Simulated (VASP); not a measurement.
# SnSeS in VASP: notebook

The runs below take SnSeS through single point, with PBE+D3(BJ).

Everything below comes from runs of VASP 6.6.1. Logs are shortened: lines on timing, memory, paths and dates and some standing lists are left out, and cuts for length are marked.

## 1. The cell of the first run

The cell holds a slab with vacuum, 3 atoms: a = 3.558 Å, b = 3.558 Å, c = 32.146 Å, α = 90.00°, β = 90.00°, γ = 120.00°.

## 2. Single point, PBE+D3(BJ)

File INCAR:

```
  PREC = Accurate
  ENCUT = 400
  EDIFF = 1E-6
  ISMEAR = 0
  SIGMA = 0.02
  LREAL = F
  LASPH = T
  NELM = 120
  ALGO = Normal
  ISIF = 2
  LWAVE = F
  LCHARG = F
  LDIPOL = T
  IDIPOL = 3
  DIPOL = 0.5 0.5 0.501
  GGA = PE
  IVDW = 12
  NBANDS = 20
  GGA_COMPAT = F
  NELMDL = -8
```

File KPOINTS:

```
regular mesh
0
Gamma
  9 9 1
```

File POSCAR:

```
SnSeS
1.0
    3.5580000000      0.0000000000      0.0000000000
   -1.7790000000      3.0813183867      0.0000000000
    0.0000000000      0.0000000000     32.1457782721
Se Sn S
1 1 1
Direct
    0.0000000000      0.0000000000      0.4488564549
    0.3333333333      0.6666666667      0.5025435675
    0.6666666667      0.3333333333      0.5510160596
```

Potentials or basis: VASP PAW PBE potentials, release 64 (Se, Sn_d, S).

The run is started by

```bash
$ cat potpaw_PBE.64/Se/POTCAR potpaw_PBE.64/Sn_d/POTCAR potpaw_PBE.64/S/POTCAR > POTCAR
$ mpirun -np 1 vasp_std > vasp.out
```

OUTCAR:

```text
PREC = Accurate
   ENCUT = 400
   EDIFF = 1E-6
   ISMEAR = 0
   LREAL = F
   LASPH = T
   NELM = 120
   ISIF = 2
   GGA = PE
   IVDW = 12
   NELMDL = -8
 IVDW          = 12

 ion  position               nearest neighbor table
   1  0.000  0.000  0.449-   2 2.68   2 2.68   2 2.68
   2  0.333  0.667  0.503-   3 2.58   3 2.58   3 2.58   1 2.68   1 2.68   1 2.68
   3  0.667  0.333  0.551-   2 2.58   2 2.58   2 2.58

  LATTYP: Found a hexagonal cell.
 ALAT       =     3.5580000000
 C/A-ratio  =     9.0347887218

  Lattice vectors:

 A1 = (   3.5580000000,   0.0000000000,   0.0000000000)
 A2 = (  -1.7790000000,   3.0813183867,   0.0000000000)
 A3 = (   0.0000000000,   0.0000000000,  32.1457782721)

Analysis of symmetry for initial positions (statically):
=====================================================================
 Subroutine PRICEL returns:
 Original cell was already a primitive cell.

 Routine SETGRP: Setting up the symmetry group for a
 hexagonal supercell.

 Subroutine GETGRP returns: Found  6 space group operations
 (whereof  6 operations were pure point group operations)
 out of a pool of 24 trial point group operations.

The static configuration has the point symmetry C_3v.

Analysis of symmetry for dynamics (positions and initial velocities):
=====================================================================
 Subroutine PRICEL returns:
 Original cell was already a primitive cell.

 Routine SETGRP: Setting up the symmetry group for a
 hexagonal supercell.

 Subroutine GETGRP returns: Found  6 space group operations
 (whereof  6 operations were pure point group operations)
 out of a pool of 24 trial point group operations.

The dynamic configuration has the point symmetry C_3v.

 Subroutine INISYM returns: Found  6 space group operations
 (whereof  6 operations are pure point group operations),
 and found     1 'primitive' translations

----------------------------------------------------------------------------------------

                                     Primitive cell

  volume of cell :     352.4248

  direct lattice vectors                    reciprocal lattice vectors
     3.558000000  0.000000000  0.000000000     0.281056773  0.162268204  0.000000000
    -1.779000000  3.081318387  0.000000000     0.000000000  0.324536408  0.000000000
[... 75 lines left out ...]
   LREAL  =      F    real-space projection
   EDIFFG = 0.1E-04   stopping-criterion for IOM
   NSW    =      0    number of steps for IOM
   IBRION =     -1    ionic relax: 0-MD 1-quasi-New 2-CG
   NFREE  =      0    steps in history (QN), initial steepest desc. (CG)
   ISIF   =      2    stress and relaxation
   ISYM   =      2    0-nonsym 1-usesym 2-fastsym
   POTIM  = 0.5000    time-step for ionic-motion
   TEBEG  =    0.0;   TEEND  =   0.0 temperature during run
   PSTRESS=    0.0 pullay stress
   NELECT =      26.0000    total number of electrons
   NUPDOWN=      -1.0000    fix difference up-down
   EMIN   =  10.00;   EMAX   =-10.00  energy-range for DOS
   EFERMI =   0.00;   METHOD = LEGACY
   ISMEAR =     0;   SIGMA  =   0.02  broadening in eV -4-tet -1-fermi 0-gaus
   EFERMI_NEDOS =   21; number of points for ismear=-14 and -15
   IALGO  =     38    algorithm
   IMIX   =      4    mixing-type and parameters
     AMIX     =   0.40;   BMIX     =  1.00
     AMIX_MAG =   1.60;   BMIX_MAG =  1.00
  volume/ion in A,a.u.               =     117.47       792.76
  Fermi-wavevector in a.u.,A,eV,Ry     =   0.686611  1.297506  6.414249  0.471434
  Thomas-Fermi vector in A             =   1.766888
   LORBIT       =      0    0 simple, 1 ext, 2 COOP (PROOUT), +10 PAW based schemes
   GGA     = PE    functional components
   LHFCALC =     F    Hartree Fock is set to
   AEXX    =    0.0000 exact exchange contribution
   IVDW    =    12    specifies the selected vdW correction
   LEPSILON=     F    determine dielectric tensor
   LRPA    =     F    only Hartree local field effects (RPA)
 non-spin polarized calculation
 Gauss-broadening in eV      SIGMA  =   0.02
  energy-cutoff  :      400.00
  volume of cell :      352.42
 maximum number of plane-waves:      6430
 NGX is ok and might be reduce to    24
   NGX = 11   NGY = 11   NGZ =105

 number of electron      26.0000010 magnetization

 dipolmoment           0.000000      0.000000      0.019996 electrons x Angstroem

 Free energy of the ion-electron system (eV)
  ---------------------------------------------------
  ext. energy  EPLUGINS =         0.00000000
  ---------------------------------------------------
  free energy    TOTEN  =       -12.22380885 eV

  energy without entropy =      -12.22380885  energy(sigma->0) =      -12.22380885

 E-fermi :  -2.9911     XC(G=0):  -2.2585

 val. band max:       -3.1688631935   @ k =   0.0000   0.0000   0.0000
 cond. band min:      -2.7548955320   @ k =   0.4444  -0.0000   0.0000
 fundamental gap:      0.4139676615
 Fermi energy:        -2.9910886573

 k-point     1 :       0.0000    0.0000    0.0000
  band No.  band energies     occupation
      1     -24.9778      2.00000
      2     -24.9778      2.00000
      3     -24.9047      2.00000
      4     -24.8783      2.00000
      5     -24.8783      2.00000
      6     -17.7975      2.00000
[... 265 lines left out ...]
     19       5.3606      0.00000
     20       5.7223      0.00000

------------------------ aborting loop because EDIFF is reached ----------------------------------------

 vacuum level on the upper side and lower side of the slab       (xc-potential included)         0.156        -0.168

 Edisp (eV)   -0.79190

 E8    (eV) :    -0.3584

  FORCE on cell =-STRESS in cart. coord.  units (eV):
  Direction    XX          YY          ZZ          XY          YZ          ZX
  --------------------------------------------------------------------------------------
  -------------------------------------------------------------------------------------
  Total       3.18734     3.18734    -1.47436    -0.00000     0.00000     0.00000
  in kB      14.49016    14.49016    -6.70265    -0.00000     0.00000     0.00000
  external pressure =        7.43 kB  Pullay stress =        0.00 kB

 VOLUME and BASIS-vectors are now :
 -----------------------------------------------------------------------------
  energy-cutoff  :      400.00
  volume of cell :      352.42
      direct lattice vectors                 reciprocal lattice vectors
     3.558000000  0.000000000  0.000000000     0.281056773  0.162268204  0.000000000
    -1.779000000  3.081318387  0.000000000     0.000000000  0.324536408  0.000000000
     0.000000000  0.000000000 32.145778272     0.000000000  0.000000000  0.031108284

 POSITION                                       TOTAL-FORCE (eV/Angst)
 -----------------------------------------------------------------------------------
      0.00000      0.00000     14.42884         0.000000      0.000000      0.475100
     -0.00000      2.05421     16.15465        -0.000000      0.000000     -0.073793
      1.77900      1.02711     17.71284         0.000000     -0.000000     -0.401307
 -----------------------------------------------------------------------------------
    total drift:                               -0.000000     -0.000000     -0.001576

  FREE ENERGIE OF THE ION-ELECTRON SYSTEM (eV)
  ---------------------------------------------------
  free  energy   TOTEN  =       -13.0157084363 eV

  energy  without entropy=      -13.0157084363  energy(sigma->0) =      -13.01570844

 vacuum level on the upper side and lower side of the slab         2.299         1.969
```

Wall time 1.9 min (1 thread of Intel Xeon 8481C, shared host); peak memory 0.37 GiB.

What came out:

```
Free energy                : -13.0157 eV
Largest force              : 0.475 eV/Å
Band gap on the k mesh     : 0.41 eV (least direct gap 1.24 eV)
Dispersion energy per atom : -0.264 eV
```

Forces in eV/Å, atoms in the order of the input:
```
Se   0.000  0.000  0.475
Sn   0.000  0.000 -0.074
S    0.000  0.000 -0.401
```

Caveat: semilocal functionals underestimate gaps, and a narrow one can read as zero; spin-orbit coupling is left out, which moves the levels of the heavy elements.

## 3. Single point, PBE+D3(BJ)

This run uses another cell than the first one.

File INCAR:

```
PREC = Accurate ; ENCUT = 400
EDIFF = 1E-6 ; ISMEAR = 0
SIGMA = 0.02 ; LREAL = False
LASPH = True ; NELM = 120
ALGO = Normal ; ISIF = 2
LWAVE = False ; LCHARG = False
LDIPOL = True ; IDIPOL = 3
DIPOL = 0.5 0.5 0.501 ; GGA = PE
IVDW = 12 ; NBANDS = 20
GGA_COMPAT = False ; NELMDL = -8
```

KPOINTS is that of step 2.

File POSCAR:

```
SnSeS
1.0
    3.7450000000      0.0000000000      0.0000000000
   -1.8725000000      3.2432651372      0.0000000000
    0.0000000000      0.0000000000     32.1457782721
Se Sn S
1 1 1
Direct
    0.0000000000      0.0000000000      0.4498985824
    0.3333333333      0.6666666667      0.5024903733
    0.6666666667      0.3333333333      0.5499739321
```

Potentials or basis: VASP PAW PBE potentials, release 64 (Se, Sn_d, S).

The run is started by

```bash
$ cat potpaw_PBE.64/Se/POTCAR potpaw_PBE.64/Sn_d/POTCAR potpaw_PBE.64/S/POTCAR > POTCAR
$ mpirun -np 1 vasp_std > vasp.out
```

OUTCAR:

```text
PREC = Accurate
   ENCUT = 400
   EDIFF = 1E-6
   ISMEAR = 0
   LREAL = False
   LASPH = True
   NELM = 120
   ISIF = 2
   GGA = PE
   IVDW = 12
   NELMDL = -8
 IVDW          = 12

 ion  position               nearest neighbor table
   1  0.000  0.000  0.450-   2 2.74   2 2.74   2 2.74
   2  0.333  0.667  0.502-   3 2.65   3 2.65   3 2.65   1 2.74   1 2.74   1 2.74
   3  0.667  0.333  0.550-   2 2.65   2 2.65   2 2.65

  LATTYP: Found a hexagonal cell.
 ALAT       =     3.7450000000
 C/A-ratio  =     8.5836524091

  Lattice vectors:

 A1 = (   3.7450000000,   0.0000000000,   0.0000000000)
 A2 = (  -1.8725000000,   3.2432651372,   0.0000000000)
 A3 = (   0.0000000000,   0.0000000000,  32.1457782721)

Analysis of symmetry for initial positions (statically):
=====================================================================
 Subroutine PRICEL returns:
 Original cell was already a primitive cell.

 Routine SETGRP: Setting up the symmetry group for a
 hexagonal supercell.

 Subroutine GETGRP returns: Found  6 space group operations
 (whereof  6 operations were pure point group operations)
 out of a pool of 24 trial point group operations.

The static configuration has the point symmetry C_3v.

Analysis of symmetry for dynamics (positions and initial velocities):
=====================================================================
 Subroutine PRICEL returns:
 Original cell was already a primitive cell.

 Routine SETGRP: Setting up the symmetry group for a
 hexagonal supercell.

 Subroutine GETGRP returns: Found  6 space group operations
 (whereof  6 operations were pure point group operations)
 out of a pool of 24 trial point group operations.

The dynamic configuration has the point symmetry C_3v.

 Subroutine INISYM returns: Found  6 space group operations
 (whereof  6 operations are pure point group operations),
 and found     1 'primitive' translations

----------------------------------------------------------------------------------------

[... 105 lines left out ...]
   LORBIT       =      0    0 simple, 1 ext, 2 COOP (PROOUT), +10 PAW based schemes
   GGA     = PE    functional components
   LHFCALC =     F    Hartree Fock is set to
   AEXX    =    0.0000 exact exchange contribution
   IVDW    =    12    specifies the selected vdW correction
   LEPSILON=     F    determine dielectric tensor
   LRPA    =     F    only Hartree local field effects (RPA)
 non-spin polarized calculation
 Gauss-broadening in eV      SIGMA  =   0.02
  energy-cutoff  :      400.00
  volume of cell :      390.44
 maximum number of plane-waves:      7164
   NGX = 13   NGY = 13   NGZ =105

 number of electron      26.0000018 magnetization

 dipolmoment           0.000000      0.000000      0.022447 electrons x Angstroem

 Free energy of the ion-electron system (eV)
  ---------------------------------------------------
  ext. energy  EPLUGINS =         0.00000000
  ---------------------------------------------------
  free energy    TOTEN  =       -12.45618341 eV

  energy without entropy =      -12.45618341  energy(sigma->0) =      -12.45618341

 E-fermi :  -3.8011     XC(G=0):  -2.1587

 val. band max:       -3.9752062113   @ k =   0.0000   0.0000   0.0000
 cond. band min:      -3.2575047462   @ k =   0.4444   0.0000   0.0000
 fundamental gap:      0.7177014651
 Fermi energy:        -3.8011145439

 k-point     1 :       0.0000    0.0000    0.0000
  band No.  band energies     occupation
      1     -25.3069      2.00000
      2     -25.3069      2.00000
      3     -25.2640      2.00000
      4     -25.2499      2.00000
      5     -25.2499      2.00000
      6     -17.5559      2.00000
[... 265 lines left out ...]
     19       4.5545      0.00000
     20       4.8680      0.00000

------------------------ aborting loop because EDIFF is reached ----------------------------------------

 vacuum level on the upper side and lower side of the slab       (xc-potential included)         0.091        -0.174

 Edisp (eV)   -0.71619

 E8    (eV) :    -0.3246

  FORCE on cell =-STRESS in cart. coord.  units (eV):
  Direction    XX          YY          ZZ          XY          YZ          ZX
  --------------------------------------------------------------------------------------
  -------------------------------------------------------------------------------------
  Total      -0.74040    -0.74040    -2.07541     0.00000    -0.00000     0.00000
  in kB      -3.03824    -3.03824    -8.51641     0.00000    -0.00000     0.00000
  external pressure =       -4.86 kB  Pullay stress =        0.00 kB

 VOLUME and BASIS-vectors are now :
 -----------------------------------------------------------------------------
  energy-cutoff  :      400.00
  volume of cell :      390.44
      direct lattice vectors                 reciprocal lattice vectors
     3.745000000  0.000000000  0.000000000     0.267022697  0.154165626  0.000000000
    -1.872500000  3.243265137  0.000000000     0.000000000  0.308331252  0.000000000
     0.000000000  0.000000000 32.145778272     0.000000000  0.000000000  0.031108284

 POSITION                                       TOTAL-FORCE (eV/Angst)
 -----------------------------------------------------------------------------------
      0.00000      0.00000     14.46234         0.000000     -0.000000      0.658804
     -0.00000      2.16218     16.15294         0.000000     -0.000000     -0.046665
      1.87250      1.08109     17.67934        -0.000000      0.000000     -0.612138
 -----------------------------------------------------------------------------------
    total drift:                               -0.000000     -0.000000     -0.000634

  FREE ENERGIE OF THE ION-ELECTRON SYSTEM (eV)
  ---------------------------------------------------
  free  energy   TOTEN  =       -13.1723764861 eV

  energy  without entropy=      -13.1723764861  energy(sigma->0) =      -13.17237649

 vacuum level on the upper side and lower side of the slab         2.125         1.794
```

Wall time 1.9 min (1 thread of Intel Xeon 8481C, shared host); peak memory 0.38 GiB.

Results:

```yaml
Free_energy: -13.1724 eV
Largest_force: 0.659 eV/Å
Band_gap_on_the_k_mesh: 0.72 eV (least direct gap 1.25 eV)
Dispersion_energy_per_atom: -0.239 eV
```

Forces in eV/Å, atoms in the order of the input:
```
Se   0.000  0.000  0.659
Sn   0.000  0.000 -0.047
S    0.000  0.000 -0.612
```

Levels at points of the mesh, in eV from the valence-band top:
| k point | band 11 | band 12 | band 13 | band 14 | band 15 | band 16 |
| --- | --- | --- | --- | --- | --- | --- |
| (0.00, 0.00, 0.00) | -0.94 | 0.00 | 0.00 | 1.51 | 3.28 | 4.74 |

Caveat: semilocal functionals underestimate gaps, and a narrow one can read as zero; spin-orbit coupling is left out, which moves the levels of the heavy elements.

## 4. Single point, PBE+D3(BJ)

File INCAR:

```
SYSTEM = SnSeS
PREC = Accurate ; ENCUT = 400
EDIFF = 1E-6 ; ISMEAR = 0
SIGMA = 0.02 ; LREAL = .False.
LASPH = .True. ; NELM = 120
ALGO = Normal ; ISIF = 2
LWAVE = .False. ; LCHARG = .True.
LDIPOL = .True. ; IDIPOL = 3
DIPOL = 0.5 0.5 0.501 ; GGA = PE
IVDW = 12 ; LELF = .True.
LVHAR = .True. ; LVACPOTAV = .True.
NBANDS = 20 ; GGA_COMPAT = .False.
NELMDL = -8
```

File KPOINTS:

```
regular mesh
0
Gamma
  9 9 1
  0 0 0
```

File POSCAR:

```
SnSeS
1.0
    3.5580000000      0.0000000000      0.0000000000
   -1.7790000000      3.0813183867      0.0000000000
    0.0000000000      0.0000000000     32.1457782721
Se Sn S
1 1 1
Direct
    0.0000000000      0.0000000000      0.4540515383
    0.3333333333      0.6666666667      0.5022783904
    0.6666666667      0.3333333333      0.5458209761
```

The run is started by

```bash
$ cat potpaw_PBE.64/Se/POTCAR potpaw_PBE.64/Sn_d/POTCAR potpaw_PBE.64/S/POTCAR > POTCAR
$ mpirun -np 1 vasp_std > vasp.out
```

Run time: 2.7 min. Hardware: 1 thread of Intel Xeon 8481C, shared host; peak memory 0.37 GiB.

The run converged. Its results:

```yaml
Free_energy: -12.8183 eV
Largest_force: 1.793 eV/Å
Band_gap_on_the_k_mesh: 1.16 eV (least direct gap 1.72 eV)
Dispersion_energy_per_atom: -0.274 eV
Ionisation_potential_of_the_upper_face: 6.00 eV
```

Forces on the atoms (eV/Å):
```
Se   0.000  0.000 -1.793
Sn   0.000  0.000  0.146
S    0.000  0.000  1.647
```

Levels at points of the mesh, in eV from the valence-band top:
```
           k point  band 10  band 11  band 12  band 13  band 14  band 15  band 16  band 17
(0.00, 0.00, 0.00)    -1.15    -1.15     0.00     0.00     2.46     3.57     5.09     5.09
```

Caveat: spin-orbit coupling is left out, which moves the levels of the heavy elements.

## 5. Summary

| cell | gap on the mesh (eV) | largest force (eV/Å) |
| --- | --- | --- |
| a = 3.558, b = 3.558, c = 32.146 Å, angles 90.0, 90.0, 120.0°, 3 atoms, atomic positions A | 0.41 | 0.48 |
| a = 3.745, b = 3.745, c = 32.146 Å, angles 90.0, 90.0, 120.0°, 3 atoms, atomic positions B | 0.72 | 0.66 |
| a = 3.558, b = 3.558, c = 32.146 Å, angles 90.0, 90.0, 120.0°, 3 atoms, atomic positions C | 1.16 | 1.79 |

Alike in all rows: task single point; level PBE+D3(BJ); potentials or basis VASP PAW PBE potentials, release 64 (Se, Sn_d, S); no spin polarisation; k mesh 9 × 9 × 1; cutoff (eV) 400; smearing gaussian 0.02 eV.

Caveats: spin-orbit coupling is left out, which moves the levels of the heavy elements; semilocal functionals underestimate gaps, and a narrow one can read as zero (at least some runs).

Total energies depend on the potentials used, so only differences within one code and one set of settings carry meaning.
